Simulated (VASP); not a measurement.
# CdSnAs2 (I-42d) in VASP: single point with PBEsol

Aim: the single point of CdSnAs2 with PBEsol.

Everything below comes from runs of VASP 6.6.1. Logs are shortened: lines on timing, memory, paths and dates and some standing lists are left out, and cuts for length are marked.

### 1 The cell of the first run

It takes space group I-42d (No. 122, tetragonal). The conventional cell has a = 5.856 Å, b = 5.856 Å, c = 11.474 Å, α = 90.00°, β = 90.00°, γ = 90.00°. Within 3.3 Å of Cd (site symmetry -4) lie 4 As at 2.51 Å. Within 3.3 Å of Sn (site symmetry -4) lie 4 As at 2.52 Å. Within 3.3 Å of As (site symmetry 2) lie 2 Cd at 2.51 Å and 2 Sn at 2.52 Å.

### 2 Single point, PBEsol (volume scaled by 0.88, then relaxed in part)

File INCAR:

```
SYSTEM = CdSnAs2
  ALGO = Normal
  EDIFF = 1E-7
  ENCUT = 520
  GGA = PS
  ISIF = 2
  ISMEAR = 0
  LASPH = .True.
  LCHARG = .False.
  LREAL = .False.
  LWAVE = .False.
  NBANDS = 46
  NELM = 80
  PREC = Accurate
  SIGMA = 0.01
```

File KPOINTS:

```
k-points
0
Gamma
  8 8 8
  0 0 0
```

File POSCAR:

```
CdSnAs2
1.0
   -2.9280414648      2.9280414648      5.7372328535
    2.9280414648     -2.9280414648      5.7372328535
    2.9280414648      2.9280414648     -5.7372328535
Cd Sn As
2 2 4
Direct
    0.0000000000      0.0000000000      0.0000000000
    0.7500000000      0.2500000000      0.5000000000
    0.2500000000      0.7500000000      0.5000000000
    0.5000000000      0.5000000000      0.0000000000
    0.6263649004      0.6250000000      0.5013649004
    0.3750000000      0.8763649004      1.0013649004
    0.1236350996      0.1250000000      0.4986350996
    0.8750000000      0.3736350996     -0.0013649004
```

Potentials or basis: VASP PAW PBE potentials, release 64 (Cd, Sn_d, As).

On the command line:

```console
$ cat potpaw_PBE.64/Cd/POTCAR potpaw_PBE.64/Sn_d/POTCAR potpaw_PBE.64/As/POTCAR > POTCAR
$ mpirun -np 1 vasp_std > vasp.out
```

OUTCAR:

```text
SYSTEM = CdSnAs2
   EDIFF = 1E-7
   ENCUT = 520
   GGA = PS
   ISIF = 2
   ISMEAR = 0
   LASPH = .True.
   LREAL = .False.
   NELM = 80
   PREC = Accurate

 ion  position               nearest neighbor table
   1  0.000  0.000  0.000-   5 2.51   7 2.51   8 2.51   6 2.51
   2  0.750  0.250  0.500-   6 2.51   7 2.51   8 2.51   5 2.51
   3  0.250  0.750  0.500-   6 2.52   5 2.52   7 2.52   8 2.52
   4  0.500  0.500  0.000-   5 2.52   6 2.52   8 2.52   7 2.52
   5  0.626  0.625  0.501-   1 2.51   2 2.51   3 2.52   4 2.52
   6  0.375  0.876  0.001-   2 2.51   1 2.51   4 2.52   3 2.52
   7  0.124  0.125  0.499-   1 2.51   2 2.51   3 2.52   4 2.52
   8  0.875  0.374  0.999-   1 2.51   2 2.51   4 2.52   3 2.52

  LATTYP: Found a body centered tetragonal cell.
 ALAT       =     5.8560829296
 C/A-ratio  =     1.9594097018

  Lattice vectors:

 A1 = (  -2.9280414648,   2.9280414648,   5.7372328535)
 A2 = (   2.9280414648,  -2.9280414648,   5.7372328535)
 A3 = (   2.9280414648,   2.9280414648,  -5.7372328535)

Analysis of symmetry for initial positions (statically):
=====================================================================
 Subroutine PRICEL returns:
 Original cell was already a primitive cell.

 Routine SETGRP: Setting up the symmetry group for a
 body centered tetragonal supercell.

 Subroutine GETGRP returns: Found  8 space group operations
 (whereof  4 operations were pure point group operations)
 out of a pool of 16 trial point group operations.

The static configuration has the point symmetry S_4 .
 The point group associated with its full space group is D_2d.

Analysis of symmetry for dynamics (positions and initial velocities):
=====================================================================
 Subroutine PRICEL returns:
 Original cell was already a primitive cell.

 Routine SETGRP: Setting up the symmetry group for a
 body centered tetragonal supercell.

 Subroutine GETGRP returns: Found  8 space group operations
 (whereof  4 operations were pure point group operations)
 out of a pool of 16 trial point group operations.

The dynamic configuration has the point symmetry S_4 .
 The point group associated with its full space group is D_2d.

 Subroutine INISYM returns: Found  8 space group operations
 (whereof  4 operations are pure point group operations),
 and found     1 'primitive' translations

----------------------------------------------------------------------------------------

                                     Primitive cell

  volume of cell :     196.7510

  direct lattice vectors                    reciprocal lattice vectors
    -2.928041465  2.928041465  5.737232854     0.000000000  0.170762609  0.087150027
     2.928041465 -2.928041465  5.737232854     0.170762609  0.000000000  0.087150027
     2.928041465  2.928041465 -5.737232854     0.170762609  0.170762609  0.000000000

  length of vectors
     7.075499590  7.075499590  7.075499590     0.191715925  0.191715925  0.241494798

  position of ions in fractional coordinates (direct lattice)
     0.000000000  0.000000000  0.000000000
     0.750000000  0.250000000  0.500000000
     0.250000000  0.750000000  0.500000000
     0.500000000  0.500000000  0.000000000
     0.626364900  0.625000000  0.501364900
     0.375000000  0.876364900  0.001364900
     0.123635100  0.125000000  0.498635100
     0.875000000  0.373635100  0.998635100

  ion indices of the primitive-cell ions
   primitive index   ion index
                 1           1
                 2           2
                 3           3
                 4           4
                 5           5
                 6           6
                 7           7
                 8           8

----------------------------------------------------------------------------------------

 KPOINTS: k-points

Automatic generation of k-mesh.
 Grid dimensions read from file:
 generate k-points for:    8    8    8

 Generating k-lattice:

  Cartesian coordinates                     Fractional coordinates (reciprocal lattice)
     0.000000000  0.021345326  0.010893753     0.125000000 -0.000000000  0.000000000
     0.021345326  0.000000000  0.010893753    -0.000000000  0.125000000  0.000000000
     0.021345326  0.021345326  0.000000000     0.000000000  0.000000000  0.125000000

  Length of vectors
     0.023964491  0.023964491  0.030186850

  Shift w.r.t. Gamma in fractional coordinates (k-lattice)
     0.000000000  0.000000000  0.000000000

 Subroutine IBZKPT returns following result:
 ===========================================

 Found     59 irreducible k-points:

 Following reciprocal coordinates:
            Coordinates               Weight
  0.000000  0.000000  0.000000      1.000000
  0.125000  0.000000  0.000000      8.000000
  0.250000  0.000000  0.000000      8.000000
  0.375000  0.000000  0.000000      8.000000
  0.500000  0.000000  0.000000      4.000000
  0.125000  0.125000 -0.000000      8.000000
[... 16 lines left out ...]
  0.250000  0.125000  0.125000     16.000000
  0.375000  0.125000  0.125000      8.000000
 [... further k-points ...]
   k-points           NKPTS =     59   k-points in BZ     NKDIM =     59   number of bands    NBANDS=     46
   number of dos      NEDOS =    301   number of ions     NIONS =      8
   total plane-waves  NPLWV = 157464
   dimension x,y,z NGX =    54 NGY =   54 NGZ =   54
   dimension x,y,z NGXF=   108 NGYF=  108 NGZF=  108
   ions per type =               2   2   4
   NGX,Y,Z   is equivalent  to a cutoff of  12.69, 12.69, 12.69 a.u.
   NGXF,Y,Z  is equivalent  to a cutoff of  25.38, 25.38, 25.38 a.u.
 SYSTEM =  CdSnAs2
   PREC   = accura    normal or accurate (medium, high low for compatibility)
   ISTART =      0    job   : 0-new  1-cont  2-samecut
   ICHARG =      2    charge: 1-file 2-atom 10-const
   ISPIN  =      1    spin polarized calculation?
   LNONCOLLINEAR =      F non collinear calculations
   LSORBIT =      F    spin-orbit coupling
   LASPH  =      T    aspherical Exc in radial PAW
   ENCUT  =  520.0 eV  38.22 Ry    6.18 a.u.  13.16 13.16 13.16*2*pi/ulx,y,z
   NELM   =     80;   NELMIN=  2; NELMDL= -5     # of ELM steps
   EDIFF  = 0.1E-06   stopping-criterion for ELM
   LREAL  =      F    real-space projection
   EDIFFG = 0.1E-05   stopping-criterion for IOM
   NSW    =      0    number of steps for IOM
   IBRION =     -1    ionic relax: 0-MD 1-quasi-New 2-CG
   NFREE  =      0    steps in history (QN), initial steepest desc. (CG)
   ISIF   =      2    stress and relaxation
   ISYM   =      2    0-nonsym 1-usesym 2-fastsym
   POTIM  = 0.5000    time-step for ionic-motion
   TEBEG  =    0.0;   TEEND  =   0.0 temperature during run
   PSTRESS=    0.0 pullay stress
   NELECT =      72.0000    total number of electrons
   NUPDOWN=      -1.0000    fix difference up-down
   EMIN   =  10.00;   EMAX   =-10.00  energy-range for DOS
   EFERMI =   0.00;   METHOD = LEGACY
   ISMEAR =     0;   SIGMA  =   0.01  broadening in eV -4-tet -1-fermi 0-gaus
   EFERMI_NEDOS =   21; number of points for ismear=-14 and -15
   IALGO  =     38    algorithm
   IMIX   =      4    mixing-type and parameters
     AMIX     =   0.40;   BMIX     =  1.00
     AMIX_MAG =   1.60;   BMIX_MAG =  1.00
  volume/ion in A,a.u.               =      24.59       165.97
  Fermi-wavevector in a.u.,A,eV,Ry     =   1.170972  2.212817 18.655990  1.371177
  Thomas-Fermi vector in A             =   2.307423
   LORBIT       =      0    0 simple, 1 ext, 2 COOP (PROOUT), +10 PAW based schemes
   GGA     = PS    functional components
   LHFCALC =     F    Hartree Fock is set to
   AEXX    =    0.0000 exact exchange contribution
   IVDW    =     0    specifies the selected vdW correction
   LEPSILON=     F    determine dielectric tensor
   LRPA    =     F    only Hartree local field effects (RPA)
 non-spin polarized calculation
 Gauss-broadening in eV      SIGMA  =   0.01
  energy-cutoff  :      520.00
  volume of cell :      196.75
 maximum number of plane-waves:      5330
 NGX is ok and might be reduce to    54
   NGX = 27   NGY = 27   NGZ = 27

 number of electron      72.0000007 magnetization

 Free energy of the ion-electron system (eV)
  ---------------------------------------------------
  ext. energy  EPLUGINS =         0.00000000
  ---------------------------------------------------
  free energy    TOTEN  =       -31.26022173 eV

  energy without entropy =      -31.26020863  energy(sigma->0) =      -31.26021518

 E-fermi :   4.5869     XC(G=0):  -9.8465

 val. band max:        4.5796432152   @ k =   0.0000   0.0000   0.0000
 cond. band min:       4.5940673622   @ k =   0.0000   0.0000   0.0000
 fundamental gap:      0.0144241470
 Fermi energy:         4.5868552887

 k-point     1 :       0.0000    0.0000    0.0000
  band No.  band energies     occupation
      1     -17.3052      2.00000
      2     -17.3044      2.00000
      3     -17.3044      2.00000
      4     -17.2816      2.00000
      5     -17.2699      2.00000
      6     -17.2699      2.00000
[... 38 lines left out ...]
     45       9.0418      0.00000
     46       9.2775      0.00000

 k-point     2 :       0.1250    0.0000    0.0000
  band No.  band energies     occupation
      1     -17.3060      2.00000
      2     -17.3039      2.00000
      3     -17.3035      2.00000
      4     -17.2819      2.00000
      5     -17.2710      2.00000
      6     -17.2694      2.00000
[... 38 lines left out ...]
     45       9.0655      0.00000
     46       9.4389      0.00000

 k-point     3 :       0.2500    0.0000    0.0000
  band No.  band energies     occupation
      1     -17.3069      2.00000
      2     -17.3036      2.00000
      3     -17.3014      2.00000
      4     -17.2824      2.00000
      5     -17.2740      2.00000
      6     -17.2682      2.00000
[... 1018 lines left out ...]
     45       9.5700      0.00000
     46       9.8720      0.00000

 k-point    24 :       0.3750    0.1250    0.1250
  band No.  band energies     occupation
      1     -17.3059      2.00000
      2     -17.3040      2.00000
      3     -17.2954      2.00000
      4     -17.2823      2.00000
      5     -17.2798      2.00000
      6     -17.2715      2.00000
[... 38 lines left out ...]
     45       9.6711      0.00000
     46       9.9443      0.00000

 [... further k-points ...]
[... 5 lines left out ...]
  --------------------------------------------------------------------------------------
  -------------------------------------------------------------------------------------
  Total       12.0194946     12.0194946     12.0127139      0.0000000      0.0000000      0.0000000
  in kB       97.8768253     97.8768253     97.8216090      0.0000000      0.0000000      0.0000000
  external PRESSURE =      97.8584199 kB  Pullay stress =       0.0000000 kB

 VOLUME and BASIS-vectors are now :
 -----------------------------------------------------------------------------
  energy-cutoff  :      520.00
  volume of cell :      196.75
      direct lattice vectors                 reciprocal lattice vectors
    -2.928041465  2.928041465  5.737232854     0.000000000  0.170762609  0.087150027
     2.928041465 -2.928041465  5.737232854     0.170762609  0.000000000  0.087150027
     2.928041465  2.928041465 -5.737232854     0.170762609  0.170762609  0.000000000

 POSITION                                       TOTAL-FORCE (eV/Angst)
 -----------------------------------------------------------------------------------
      0.00000      0.00000      0.00000        -0.000000      0.000000      0.000000
     -0.00000      2.92804      2.86862        -0.000000      0.000000     -0.000000
      2.92804     -0.00000      2.86862        -0.000000      0.000000     -0.000000
      0.00000      0.00000      5.73723        -0.000000      0.000000      0.000000
      1.46402      1.47201      4.30292        -0.000000     -0.025152     -0.000000
      1.47201     -1.46402      7.17154        -0.025152      0.000000     -0.000000
      1.46402      1.45603     -1.43431        -0.000000      0.025152     -0.000000
      1.45603      4.39206      1.43431         0.025152      0.000000     -0.000000
 -----------------------------------------------------------------------------------
    total drift:                                0.000000      0.000000      0.000001

  FREE ENERGIE OF THE ION-ELECTRON SYSTEM (eV)
  ---------------------------------------------------
  free  energy   TOTEN  =       -31.2602217328 eV

  energy  without entropy=      -31.2602086322  energy(sigma->0) =      -31.26021518
```

Run time: 20 min. Hardware: 1 thread of Oxide Virtual Turin-like, shared host; peak memory 0.68 GiB.

Results:

```
Free energy   : -31.2602 eV
Pressure      : 9.8 GPa
Largest force : 0.025 eV/Å
```

Forces in eV/Å, atoms in the order of the input:
```
Cd   0.000  0.000  0.000
Cd   0.000  0.000  0.000
Sn   0.000  0.000  0.000
Sn   0.000  0.000  0.000
As   0.000 -0.025  0.000
As  -0.025  0.000  0.000
As   0.000  0.025  0.000
As   0.025  0.000  0.000
```

Levels at points of the mesh, in eV from the Fermi level:
```tsv
k point	band 33	band 34	band 35	band 36	band 37	band 38	band 39	band 40
(0.00, 0.00, 0.00)	-2.76	-0.13	-0.13	-0.01	0.01	0.93	1.61	3.05
(0.50, 0.00, 0.00)	-2.55	-1.99	-1.68	-1.10	2.16	2.26	2.44	3.33
(0.50, 0.50, 0.00)	-1.33	-1.33	-0.89	-0.89	0.71	0.71	2.49	2.49
(0.50, 0.50, 0.50)	-2.00	-2.00	-1.53	-1.53	1.04	1.04	1.28	1.28
```

Caveat: the PAW data sets were made with another functional, which shifts forces and pressure a little; spin-orbit coupling is left out, which moves the levels of the heavy elements.
